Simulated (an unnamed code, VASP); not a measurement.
**Te2Pd (Merenskyite) in two plane-wave programs**

Wanted: the spread between two codes on one cell, functional and k mesh.

Calculated with the unnamed code; plane waves, with VASP 6.6.1 beside it; zone-centre phonons at PBEsol with D3(BJ).

The database entry behind the starting cell has ideal inner coordinates that were not refined, so it need not match the best structure at ambient conditions.

## (1) The structure

Symmetry: P-3m1, No. 164, trigonal system. Conventional cell: a = 3.991 Å, b = 3.991 Å, c = 4.952 Å, α = 90.00°, β = 90.00°, γ = 120.00°. Te has 3 Pd at 2.67 Å nearest. Nearest to Pd lie 6 Te at 2.67 Å. Farther neighbours and most contacts between anions are not listed.

Structure file:

```xyz
3
Lattice="3.9905 0.0000 0.0000 -1.9953 3.4559 0.0000 0.0000 0.0000 4.9519" Properties=species:S:1:pos:R:3 pbc="T T T"
Te    1.9953    1.1520    3.5950
Te    0.0000    2.3039    1.3570
Pd    0.0000    0.0000    0.0000
```

## (2) VASP: zone-centre phonons, PBEsol with D3(BJ)

Second derivatives magnify differences that forces hide, and they need a tight electronic threshold.

Lines of VASP's logs that name or quote its potential files are left out.

INCAR reads:

```
SYSTEM = Te2Pd
PREC = Accurate
ENCUT = 450
EDIFF = 1E-08
NELM = 100
ISMEAR = 1
SIGMA = 0.15
LREAL = .FALSE.
ALGO = Normal
GGA = PS
IVDW = 12
NBANDS = 17
LORBIT = 11
LWAVE = .FALSE.
LCHARG = .FALSE.
KPAR = 4
IBRION = 6
NFREE = 2
POTIM = 0.015
NSW = 1
ISIF = 2
```

POSCAR reads:

```
Te2Pd
1.0
    3.9905397336      0.0000000000      0.0000000000
   -1.9952698668      3.4559087842      0.0000000000
    0.0000000000      0.0000000000      4.9519258393
Te Pd
2 1
Direct
    0.6666666667      0.3333333333      0.7259750818
    0.3333333333      0.6666666667      0.2740249182
    0.0000000000      0.0000000000      0.0000000000
```

KPOINTS reads:

```
Automatic mesh
0
Gamma
10 10 8
0 0 0
```

PAW data sets: Te and Pd (PBE family, release 64).

Started as:

```sh
> mpirun -np 4 vasp_std
```

Numbers of over 12 decimals in the logs are rounded to 6 here.

What it wrote:

```text
[banner, memory and clock lines left out]
running    4 mpi-ranks, on    1 nodes
 distrk:  each k-point on    1 cores,    4 groups
 distr:  one band on    1 cores,    1 groups

 POSCAR found type information on POSCAR TePd
 POSCAR found :  2 types and       3 ions
|                                                                             |
|               ----> ADVICE to this user running VASP <----                  |
|                                                                             |
|     You enforced a specific xc type in the INCAR file but a different       |
|     [... a line on the potential file left out ...]
|     I HOPE YOU KNOW WHAT YOU ARE DOING!                                     |
|                                                                             |

 LDA part: xc-table for (Slater+PW92), standard interpolation
 POSCAR, INCAR and KPOINTS ok, starting setup
 FFT: planning ... GRIDC
 FFT: planning ... GRID_SOFT
 FFT: planning ... GRID
 WAVECAR not read
 entering main loop
       N       E                     dE             d eps       ncg     rms          rms(c)
DAV:   1     0.964888504948E+02    0.96489E+02   -0.85282E+03  3204   0.980E+02
DAV:   2    -0.104470580407E+02   -0.10694E+03   -0.10405E+03  3903   0.200E+02
DAV:   3    -0.143337253347E+02   -0.38867E+01   -0.38618E+01  3881   0.392E+01
DAV:   4    -0.143827997390E+02   -0.49074E-01   -0.49046E-01  4065   0.475E+00
DAV:   5    -0.143838740032E+02   -0.10743E-02   -0.10742E-02  4068   0.636E-01    0.130E+01
DAV:   6    -0.142115408084E+02    0.17233E+00   -0.17402E+00  3368   0.130E+01    0.818E+00
DAV:   7    -0.141295285183E+02    0.82012E-01   -0.68733E-01  3327   0.965E+00    0.397E+00
DAV:   8    -0.140849814896E+02    0.44547E-01   -0.15151E-01  3506   0.390E+00    0.929E-01
DAV:   9    -0.140846268043E+02    0.35469E-03   -0.64322E-03  3686   0.582E-01    0.503E-01
DAV:  10    -0.140843489900E+02    0.27781E-03   -0.16688E-03  3537   0.279E-01    0.879E-02
DAV:  11    -0.140843217500E+02    0.27240E-04   -0.21163E-04  3503   0.931E-02    0.339E-02
DAV:  12    -0.140843226584E+02   -0.90837E-06   -0.11588E-05  4132   0.237E-02    0.182E-02
DAV:  13    -0.140843218433E+02    0.81509E-06   -0.31580E-06  3667   0.124E-02    0.918E-03
DAV:  14    -0.140843215859E+02    0.25740E-06   -0.54116E-07  3496   0.692E-03    0.285E-03
DAV:  15    -0.140843215737E+02    0.12202E-07   -0.44744E-08  3833   0.149E-03    0.975E-04
DAV:  16    -0.140843215913E+02   -0.17671E-07   -0.26878E-09  1831   0.540E-04    0.510E-04
DAV:  17    -0.140843216053E+02   -0.13974E-07   -0.16089E-09  1793   0.305E-04    0.714E-05
DAV:  18    -0.140843216060E+02   -0.70486E-09   -0.21033E-10  1775   0.920E-05
   1 F= -.15685971E+02 E0= -.15685142E+02  d E =-.248637E-02
[... from here on, the cycles between the ionic steps are left out ...]
   2 F= -.15685530E+02 E0= -.15684725E+02  d E =-.241535E-02
   3 F= -.15685530E+02 E0= -.15684725E+02  d E =-.241536E-02
   4 F= -.15685195E+02 E0= -.15684300E+02  d E =-.268766E-02
   5 F= -.15685165E+02 E0= -.15684425E+02  d E =-.222122E-02
   6 F= -.15684808E+02 E0= -.15683980E+02  d E =-.248387E-02
   7 F= -.15684808E+02 E0= -.15683980E+02  d E =-.248387E-02
   8 F= -.15684981E+02 E0= -.15684153E+02  d E =-.248532E-02
 Finite differences progress:
  Degree of freedom:   4/  4
  Displacement:        1/  2
  Total:               7/  8
 bond charge predicted
       N       E                     dE             d eps       ncg     rms          rms(c)
DAV:   1    -0.140777441255E+02    0.55882E-02   -0.52024E+00  3196   0.123E+01    0.398E-01
DAV:   2    -0.140839293494E+02   -0.61852E-02   -0.62586E-02  3438   0.177E+00    0.174E-01
DAV:   3    -0.140836136442E+02    0.31571E-03   -0.12923E-03  3866   0.254E-01    0.121E-01
DAV:   4    -0.140833459458E+02    0.26770E-03   -0.88899E-04  3486   0.183E-01    0.440E-02
DAV:   5    -0.140833364849E+02    0.94608E-05   -0.94151E-05  3566   0.924E-02    0.164E-02
DAV:   6    -0.140833322824E+02    0.42025E-05   -0.16998E-05  3524   0.273E-02    0.124E-02
DAV:   7    -0.140833324830E+02   -0.20059E-06   -0.23815E-06  3999   0.866E-03    0.368E-03
DAV:   8    -0.140833323505E+02    0.13244E-06   -0.67670E-07  3493   0.602E-03    0.899E-04
DAV:   9    -0.140833323517E+02   -0.11451E-08   -0.56649E-08  3951   0.136E-03
   9 F= -.15684981E+02 E0= -.15684153E+02  d E =-.248533E-02
 Finite differences progress:
  Degree of freedom:   4/  4
  Displacement:        2/  2
  Total:               8/  8
```

From OUTCAR (step 2):

```text
ion  position               nearest neighbor table
   1  0.667  0.333  0.726-   3 2.67   3 2.67   3 2.67   2 3.21   2 3.21   2 3.21   2 3.56   2 3.56
                             2 3.56
   2  0.333  0.667  0.274-   3 2.67   3 2.67   3 2.67   1 3.21   1 3.21   1 3.21   1 3.56   1 3.56
                             1 3.56
   3  0.000  0.000  0.000-   1 2.67   2 2.67   1 2.67   2 2.67   1 2.67   2 2.67

  LATTYP: Found a hexagonal cell.
 ALAT       =     3.9905397336
 C/A-ratio  =     1.2409163095

 Subroutine GETGRP returns: Found 12 space group operations
 (whereof 12 operations were pure point group operations)

The static configuration has the point symmetry D_3d.

 Found     94 irreducible k-points:

   k-points           NKPTS =     94   k-points in BZ     NKDIM =     94   number of bands    NBANDS=     17

   dimension x,y,z NGX =    28 NGY =   28 NGZ =   36
   dimension x,y,z NGXF=    56 NGYF=   56 NGZF=   72

   ENCUT  =  450.0 eV  33.07 Ry    5.75 a.u.   6.90  6.90  8.57*2*pi/ulx,y,z

   NELECT =      22.0000    total number of electrons

 k-points in reciprocal lattice and weights: Automatic mesh
   0.00000000  0.00000000  0.00000000       0.001
   0.10000000  0.00000000  0.00000000       0.007
   0.20000000  0.00000000  0.00000000       0.007
   0.30000000  0.00000000  0.00000000       0.007
   0.40000000  0.00000000  0.00000000       0.007
   0.50000000  0.00000000  0.00000000       0.004
   0.10000000  0.10000000  0.00000000       0.007
   0.20000000  0.10000000  0.00000000       0.015
   0.30000000  0.10000000  0.00000000       0.015
[...]
0.40000000  0.20000000  0.50000000       0.007
   0.30000000  0.30000000  0.50000000       0.007

 Edisp (eV)   -1.60165

 average (electrostatic) potential at core
       1 -85.7657       2 -85.7509       3 -72.1683

 E-fermi :   9.0394

 k-point     1 :       0.0000    0.0000    0.0000
  band No.  band energies     occupation
    ...
      6       5.5348      2.00000
      7       5.5348      2.00000
      8       6.6260      2.00000
      9       9.0223      1.19133
     10       9.0223      1.19133
     11       9.5507     -0.00002
     12       9.5507     -0.00002
     13      11.0118     -0.00000
     14      12.0486      0.00000
     15      14.4647      0.00000
    ...

 k-point     2 :       0.1000    0.0000    0.0000
  band No.  band energies     occupation
    ...
      6       5.4630      2.00000
      7       5.4959      2.00000
      8       6.5539      2.00000
      9       7.9709      2.00000
     10       8.3745      2.00000
     11       9.3464     -0.01371
     12      10.1665     -0.00000
     13      11.4359     -0.00000
     14      12.4690      0.00000
     15      14.7843      0.00000
    ...

 k-point     3 :       0.2000    0.0000    0.0000
  band No.  band energies     occupation
    ...
      7       5.4056      2.00000
      8       6.2054      2.00000
      9       6.9468      2.00000
     10       7.5631      2.00000
     11       8.6112      2.00041
     12      10.8606     -0.00000
     13      11.1821     -0.00000
     14      13.2676      0.00000
     15      14.7369      0.00000
     16      15.9975      0.00000
    ...

 Edisp (eV)   -1.60165

  Total      -0.00052    -0.00052     0.00084     0.00000     0.00000    -0.00000
  in kB      -0.01227    -0.01227     0.01976     0.00000     0.00000    -0.00000
  external pressure =       -0.00 kB  Pullay stress =        0.00 kB

  energy-cutoff  :      450.00
  volume of cell :       68.29
      direct lattice vectors                 reciprocal lattice vectors
     3.990539734  0.000000000  0.000000000     0.250592668  0.144679745  0.000000000
    -1.995269867  3.455908784  0.000000000     0.000000000  0.289359489  0.000000000
     0.000000000  0.000000000  4.951925839     0.000000000  0.000000000  0.201941635

 POSITION                                       TOTAL-FORCE (eV/Angst)
 -----------------------------------------------------------------------------------
      1.99527      1.15197      3.59497        -0.000000     -0.000000     -0.065616
     -0.00000      2.30394      1.35695         0.000000      0.000000     -0.066155
      0.00000      0.00000     -0.01500        -0.000000     -0.000000      0.131771
 -----------------------------------------------------------------------------------
    total drift:                               -0.000000      0.000000      0.000270

  FREE ENERGIE OF THE ION-ELECTRON SYSTEM (eV)
  ---------------------------------------------------
  free  energy   TOTEN  =       -15.6849811809 eV

  energy  without entropy=      -15.6824958545  energy(sigma->0) =      -15.68415274

 Eigenvectors and eigenvalues of the dynamical matrix
 ----------------------------------------------------

   1 f  =    5.796704 THz    36.421768 2PiTHz  193.357247 cm-1    23.973232 meV
             X         Y         Z           dx          dy          dz
      1.995270  1.151970  3.594975    -0.000001   -0.383407    0.000000
     -0.000000  2.303939  1.356951    -0.000001   -0.383407   -0.000000
      0.000000  0.000000  0.000000     0.000003    0.840237    0.000000

   2 f  =    5.796704 THz    36.421768 2PiTHz  193.357247 cm-1    23.973232 meV
             X         Y         Z           dx          dy          dz
      1.995270  1.151970  3.594975    -0.383407    0.000001    0.000000
     -0.000000  2.303939  1.356951    -0.383407    0.000001   -0.000000
      0.000000  0.000000  0.000000     0.840237   -0.000003    0.000000

   3 f  =    5.346202 THz    33.591179 2PiTHz  178.330107 cm-1    22.110105 meV
             X         Y         Z           dx          dy          dz
      1.995270  1.151970  3.594975     0.000000   -0.000000   -0.383452
     -0.000000  2.303939  1.356951     0.000000   -0.000000   -0.383452
      0.000000  0.000000  0.000000     0.000000    0.000000    0.840195

   4 f  =    4.304244 THz    27.044364 2PiTHz  143.574133 cm-1    17.800916 meV
             X         Y         Z           dx          dy          dz
      1.995270  1.151970  3.594975    -0.000000    0.000000   -0.707107
     -0.000000  2.303939  1.356951    -0.000000    0.000000    0.707107
      0.000000  0.000000  0.000000     0.000000    0.000000    0.000000

   5 f  =    2.265294 THz    14.233261 2PiTHz   75.562068 cm-1     9.368498 meV
             X         Y         Z           dx          dy          dz
      1.995270  1.151970  3.594975    -0.000000    0.707107    0.000000
     -0.000000  2.303939  1.356951    -0.000000   -0.707107   -0.000000
      0.000000  0.000000  0.000000    -0.000000    0.000000    0.000000

   6 f  =    2.265294 THz    14.233261 2PiTHz   75.562068 cm-1     9.368498 meV
             X         Y         Z           dx          dy          dz
      1.995270  1.151970  3.594975     0.707107   -0.000000   -0.000000
     -0.000000  2.303939  1.356951    -0.707107   -0.000000    0.000000
      0.000000  0.000000  0.000000    -0.000000   -0.000000    0.000000

   7 f/i=    0.001263 THz     0.007935 2PiTHz    0.042124 cm-1     0.005223 meV
             X         Y         Z           dx          dy          dz
      1.995270  1.151970  3.594975     0.000000    0.000000    0.594108
     -0.000000  2.303939  1.356951     0.000000    0.000000    0.594108
      0.000000  0.000000  0.000000     0.000000    0.000000    0.542284

   8 f/i=    0.001813 THz     0.011389 2PiTHz    0.060463 cm-1     0.007496 meV
             X         Y         Z           dx          dy          dz
      1.995270  1.151970  3.594975    -0.093126    0.586793    0.000000
     -0.000000  2.303939  1.356951    -0.093126    0.586793   -0.000000
      0.000000  0.000000  0.000000    -0.084989    0.535517    0.000000

   9 f/i=    0.001813 THz     0.011389 2PiTHz    0.060463 cm-1     0.007496 meV
             X         Y         Z           dx          dy          dz
      1.995270  1.151970  3.594975    -0.586793   -0.093126    0.000000
     -0.000000  2.303939  1.356951    -0.586793   -0.093126   -0.000000
      0.000000  0.000000  0.000000    -0.535517   -0.084989    0.000000

 ELASTIC MODULI CONTR FROM IONIC RELAXATION (kBar)
 Direction    XX          YY          ZZ          XY          YZ          ZX
 --------------------------------------------------------------------------------
 XX        -394.4076    -85.2044   -197.5902     -0.0000    194.9965      0.0000
 YY         -85.2044   -394.4076   -197.5902      0.0000   -194.9965     -0.0000
 ZZ        -197.5902   -197.5902   -162.8061      0.0000     -0.0000     -0.0000
 XY          -0.0000      0.0000      0.0000   -154.6016      0.0000    194.9965
 YZ         194.9965   -194.9965     -0.0000      0.0000   -245.9460     -0.0000
 ZX           0.0000     -0.0000     -0.0000    194.9965     -0.0000   -245.9459
 --------------------------------------------------------------------------------

 total charge
# of ion       s       p       d       tot
------------------------------------------
    1        1.405   1.856   0.074   3.335
    2        1.405   1.856   0.074   3.335
    3        0.492   0.594   8.554   9.641
--------------------------------------------------
tot          3.303   4.307   8.701  16.312

[... 3 further parts left out ...]
```

CONTCAR:

```
Te2Pd
   1.00000000000000
     3.9905397335999999    0.0000000000000000    0.0000000000000000
    -1.9952698668000000    3.4559087842000000    0.0000000000000000
     0.0000000000000000    0.0000000000000000    4.9519258393000003
  Te              Pd
     2     1
Direct
     0.6666666667000030    0.3333333332999970    0.7259750818000015
     0.3333333332999970    0.6666666667000030    0.2740249181999985
     0.0000000000000000    0.0000000000000000   -0.0030291245238278
```

[end of part 1 of 2]

[Lines on the potential files, build, host, timing and source positions are cut from VASP's logs without a mark.]

[Logs are printed without paths, hosts, clocks, repeated set-up lines and the standing remarks that a program may print on its own settings, such as how far it seeks lower states.]

[Hosts, paths, dates, database ids (printed as entryN), source tags and the programs' standing remarks are cut or masked in the printed files.]
